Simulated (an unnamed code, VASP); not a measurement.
# Cross-check of Ge (Germanium) between VASP and the unnamed code

One calculation is typed for both programs; each brings its own data sets. How far apart do they land? The structure shown is the end of the unnamed-code relaxation below.

Program: the unnamed code. Level of theory: plane waves, with VASP 6.6.1 beside it; r2SCAN. Results are calculated unless marked as measured.

### 1. Starting point

Symmetry: I4_1/amd, No. 141, tetragonal system. The conventional cell has a = 3.852 Å, b = 3.852 Å, c = 5.831 Å, α = 90.00°, β = 90.00°, γ = 90.00°. Ge has 4 Ge at 2.42 Å nearest.

As a file:

```cif
data_structure
_symmetry_space_group_name_H-M 'I4_1/amd:1'
_symmetry_Int_Tables_number 141
_cell_length_a 3.8515
_cell_length_b 3.8515
_cell_length_c 5.8311
_cell_angle_alpha 90.000
_cell_angle_beta 90.000
_cell_angle_gamma 90.000
_cell_volume 86.50
loop_
_atom_site_label
_atom_site_type_symbol
_atom_site_symmetry_multiplicity
_atom_site_Wyckoff_symbol
_atom_site_fract_x
_atom_site_fract_y
_atom_site_fract_z
_atom_site_occupancy
Ge1 Ge 4 b 0.00000 0.00000 0.50000 1
```

### 2. The unnamed code: relaxation, r2SCAN

The unnamed code runs on its PAW soft_1 files.

This run makes the geometry at which the two programs are then compared.

The input, input.yaml:

```yaml
crystal:
  lattice:
    - [0.0, 2.7234439147, 2.8959437947]
    - [2.7234439147, 0.0, 2.8959437947]
    - [2.7234439147, 2.7234439147, 0.0]
  atoms:
    - { symbol: Ge, position: [0.4999863281, 0.4999863281, 0.4999968932] }
    - { symbol: Ge, position: [0.7500136719, 0.7500136719, 0.7500031068] }
  conventional_axes: [[-1, 1, 1], [1, -1, 1], [1, 1, -1]]
kpoints:
  mp_grid: { grid: [12, 12, 12], shift: [0.5, 0.5, 0.5] }
hamiltonian:
  xc: r2scan
  pseudopotentials: { kind: paw, paw: { folder: soft_1 } }
scf:
  occupations: { method: gaussian, width: 0.02 }
output:
  forces: true
  stress: true
  eigenvalues: true
relax:
  adjacent_minimum: "off"
  f_tol: 0.001
  max_steps: 60
  cell: { stress_tol: 0.01, fix: [a, b, angles] }
```

On the command line:

```console
> dft run input.yaml --threads 4 --pin off --max-ram 10240MiB --backend cpu --events-out ev --progress --plain --runs-dir out
```

Numbers of over 12 decimals in the logs are rounded to 6 here.

The log of the run:

```text
Engine: dft, aarch64-unknown-linux-gnu
Pseudopotentials: kind: paw
Pseudopotential: Ge, paw, valence charge 14, recommended cutoff 500 eV (meta_gga), soft_1/Ge.paw
Functional definition: r2SCAN
  parameter k0 = 0.174
  parameter k1 = 0.065
  parameter a1 = 4.9479
  exchange = r2scan_x(k0 = k0, k1 = k1, a1 = a1)
  correlation = r2scan_c
Crystal: 2 atoms, lattice volume = 42.959 Å³
Basis set: ecut = 500 eV, 1095 PW (Γ), exchange–correlation on 120×120×120 points (64 copies of the dense FFT grid, shifted against one another)
Bands: 18, of which v1, the nominal top of the filled ones, is band 14 counted from 1 (13 counted from 0)
Symmetry: 4 space group operations
Space group: C2/m (ITA 12), of the structure as read, at distance tolerance 3.5e-5 Å
k-points: 468 of 1728
Non-local potential: Ge, projectors of the file, l = 0: 2, l = 1: 2, l = 2: 3, l = 3: 1
PAW form: soft (Blöchl's): semilocal exchange-correlation on the pseudo side does not see the compensation charge
PAW frozen core: Ge, regenerated for the run's functional (the file was generated under x = pbe(κ = 0.804, μ = 0.219515), c = pbe(β = 0.066725))
PAW one-centre angular grid: Ge, 590 points (default); XC on 160 Gauss nodes
Initial density: superposition of atomic densities (chi_scale 0.1, normalization cell)
Initial wavefunctions: pseudopotential atomic-orbital guess
Functional: x = r2scan, c = r2scan; τ floored in thin density (d = 2e-4 eV/Å³)
iter 1 solved again at ethr=1.82e-3 eV; its pass at ethr=3.10e-3 eV (dr2=5.09e-1 eV) is discarded
SCF iter   1: F=—  HF=-8605.679160 eV  |F-HF|=—  |Δ(HF+E_count)|=         —  Δρ=3.97e-2  dr2=5.14e-1  dr2_τ=5.82e-3  ethr=1.82e-3  ⟨swp⟩=1.0  Hψ=52155  notcnv=0
preconditioner: auto → none  [insulator: Δε(μ)=0.341 eV  Ē_g=24.589 eV  σ=0.020 eV  W_gap=1.00  n_scr=14 (ndim 8)  ℏωp=30.0 eV  f_vac=0.000  D(μ)=0.00/eV (n_scr^D=0)  ε∞_Penn≈2.5]
SCF iter   2: F=—  HF=-8605.728359 eV  |F-HF|=—  |Δ(HF+E_count)|=   4.92e-2  Δρ=2.01e-2  dr2=1.08e-1  dr2_τ=7.04e-4  ethr=1.82e-3  ⟨swp⟩=2.2  Hψ=10379  notcnv=0
SCF iter   3: F=—  HF=-8605.761907 eV  |F-HF|=—  |Δ(HF+E_count)|=   3.35e-2  Δρ=3.27e-3  dr2=1.85e-3  dr2_τ=3.88e-5  ethr=3.85e-4  ⟨swp⟩=3.2  Hψ=16973  notcnv=0
SCF iter   4: F=—  HF=-8605.760128 eV  |F-HF|=—  |Δ(HF+E_count)|=   1.78e-3  Δρ=7.16e-4  dr2=8.06e-5  dr2_τ=1.07e-6  ethr=6.61e-6  ⟨swp⟩=2.1  Hψ=16917  notcnv=0
SCF iter   5: F=—  HF=-8605.760164 eV  |F-HF|=—  |Δ(HF+E_count)|=   3.57e-5  Δρ=1.39e-4  dr2=3.15e-6  dr2_τ=5.72e-8  ethr=2.88e-7  ⟨swp⟩=2.0  Hψ=14976  notcnv=0
SCF iter   6: F=-8605.760165 eV  HF=-8605.760165 eV  |F-HF|=6.76e-9  |Δ(HF+E_count)|=   1.10e-6  Δρ=4.71e-6  dr2=3.06e-9  dr2_τ=1.11e-10  ethr=3.57e-10  ⟨swp⟩=3.7  Hψ=37982  notcnv=0
SCF 1 converged in 6 iterations: F = -8605.760165 eV  dr2 = 3.06e-9
  greatest PAW one-centre occupation: 0.998 electrons in one spin orbital (limit 2), on the Ge atom at site 1 (counted from 0), in its partial waves of l = 2
relax step   1: F+E_penalty+E_count = -8605.76016471 eV  Δ(F+E_penalty+E_count) = +0.000e0 eV  max|allowed force component| = 2.104e-4 eV/Å  Δτ_max = 0.0000 Å  P = +4.997 GPa  Ω = 42.959 Å³  fix = [a, b, alpha, beta, gamma]  reactions: a +6.950, b +6.950 GPa; alpha +0.002, beta +0.002, gamma +0.005 GPa/rad  (6 SCF iters, dr2 threshold 1.00e-7 eV, accepted)
[...]
relax step   2: F+E_penalty+E_count = -8605.76111407 eV  Δ(F+E_penalty+E_count) = -9.494e-4 eV  max|allowed force component| = 2.920e-4 eV/Å  Δτ_max = 0.0000 Å  P = +4.366 GPa  Ω = 43.250 Å³  energy of the carried Pulay correction = -4.474e-5 eV  fix = [a, b, alpha, beta, gamma]  reactions: a +6.546, b +6.546 GPa; alpha +0.002, beta +0.002, gamma +0.004 GPa/rad  (4 SCF iters, dr2 threshold 2.00e-7 eV, accepted)
[...]
relax step   3: F+E_penalty+E_count = -8605.76116026 eV  Δ(F+E_penalty+E_count) = -4.620e-5 eV  max|allowed force component| = 2.908e-4 eV/Å  Δτ_max = 0.0000 Å  P = +4.367 GPa  Ω = 43.250 Å³  fix = [a, b, alpha, beta, gamma]  reactions: a +6.546, b +6.546 GPa; alpha +0.002, beta +0.002, gamma +0.004 GPa/rad  stress off target by 8.49e-3 GPa on what of the cell is left free  SCF on the basis re-selected at this cell (its energy is not comparable with the rows above)  (6 SCF iters)
basis re-selected at this cell: Δ(F+E_penalty+E_count) = -4.620e-5 eV, ΔP = +0.001 GPa vs the last step (what re-selecting the basis moved, of the pressure what is left beyond the Pulay correction that the steps carried, after the strain that the cell walked since its last selection, with what the two solves' SCF thresholds leave and, on support functions, any second-order correction that the steps lacked; it is no m [...]
SCF converged after 6 iterations
Free energy (F): -8605.761160 eV
Harris-Foulkes:  -8605.761160 eV  (|F-HF|=0.00e0)
Internal energy: -8605.761160 eV  (E = F + TS)
E sigma→0 (E₀):  -8605.761160 eV
Fermi energy:    9.317400 eV
--- Per-component energies (eV) ---
  E_band       = -303.699507
  E_kinetic    = 186.451782
  E_local      = -4432.294031  (includes V_loc(G=0)·N_el)
  E_nonlocal   = 437.187588
  E_hartree    = 2120.912185
  E_xc         = -132.521493
  E_vxc        = -137.714530  (∫ρ·V_xc dr)
  E_paw        = -4052.906300  (= ΣΔE_a)
  E_vpaw       = -606.329427  (= ΣTr[D̂ρ^β])
  E_aug_tail   = -0.000009  (compensation charges beyond the density's cutoff)
  E_vtau       = 7.174751  (kinetic-family band-sum trace: ∫τ·v_τ [+ j·A + Jᵃ·Aᵃ] dr)
  E_ewald      = -2730.419360
  E_core_change = -2.171521  (= ΣΔE_core)
  E_smearing   = -0.000000  (= −TS)
  E_closure    = -0.000000  (closes the sum)
  Σ components = -8605.761160   (vs F -8605.761160, Δ=0.00e0)
--- Forces (eV/Å), atoms counted from 1 ---
  atom   1  Ge    -0.00002265    -0.00002265    -0.00029082
  atom   2  Ge     0.00002265     0.00002265     0.00029082
  max |Σ_I F_I| component: 5.42e-20 eV/Å
--- Stress (GPa, compression-positive) ---
        6.545604      -0.004326      -0.001781
       -0.004326       6.545604      -0.001781
       -0.001781      -0.001781       0.008492
  P = ⅓ Tr σ = 4.3666 GPa (43.666 kbar)
--- Band table (eV; the first three rows and the last of 468) ---
  k-point 0: bands = [... 10 lower, -4.6619, 8.2870, 8.8544, 9.1334, 10.2019, 11.6902, 11.6920, 12.0865]
  k-point 1: bands = [... 10 lower, -4.5334, 7.2396, 8.1129, 9.0722, 10.7345, 11.8273, 11.8433, 12.9764]
  k-point 2: bands = [... 10 lower, -4.2234, 5.4622, 7.6786, 8.7503, 10.5381, 12.3284, 12.5591, 14.2069]
  k-point 467: bands = [... 10 lower, -2.2942, 0.9297, 6.6534, 7.2642, 10.1505, 13.0434, 13.3014, 17.1393]
--- Relaxed structure (2 steps of the walk, 2 accepted, 1 SCFs on fresh bases) ---
  F+E_penalty+E_count = -8605.76116026 eV   max|allowed force component| = 2.908e-4 eV/Å   (the final SCF, on the basis selected at the relaxed cell)
  cell:  # Å, volume = 43.2502 Å³
    - [0, 2.7234439147, 2.915555]
    - [2.7234439147, 0, 2.915555]
    - [2.7234439147, 2.7234439147, 0]
  atoms:
    - { symbol: Ge, position: [0.499986, 0.499986, 0.499999] }
    - { symbol: Ge, position: [0.750014, 0.750014, 0.750001] }
```

It took 25 s on 4 threads of Arm Neoverse V2, shared host; peak memory 0.79 GiB.

[end of part 1 of 3]

[Lines on the potential files, build, host, timing and source positions are cut from VASP's logs without a mark.]

[Logs are printed without paths, hosts, clocks, repeated set-up lines and the standing remarks that a program may print on its own settings, such as how far it seeks lower states.]

[Hosts, paths, dates, database ids (printed as entryN), source tags and the programs' standing remarks are cut or masked in the printed files.]

[VASP runs that did not converge can be left out without a line of their own.]
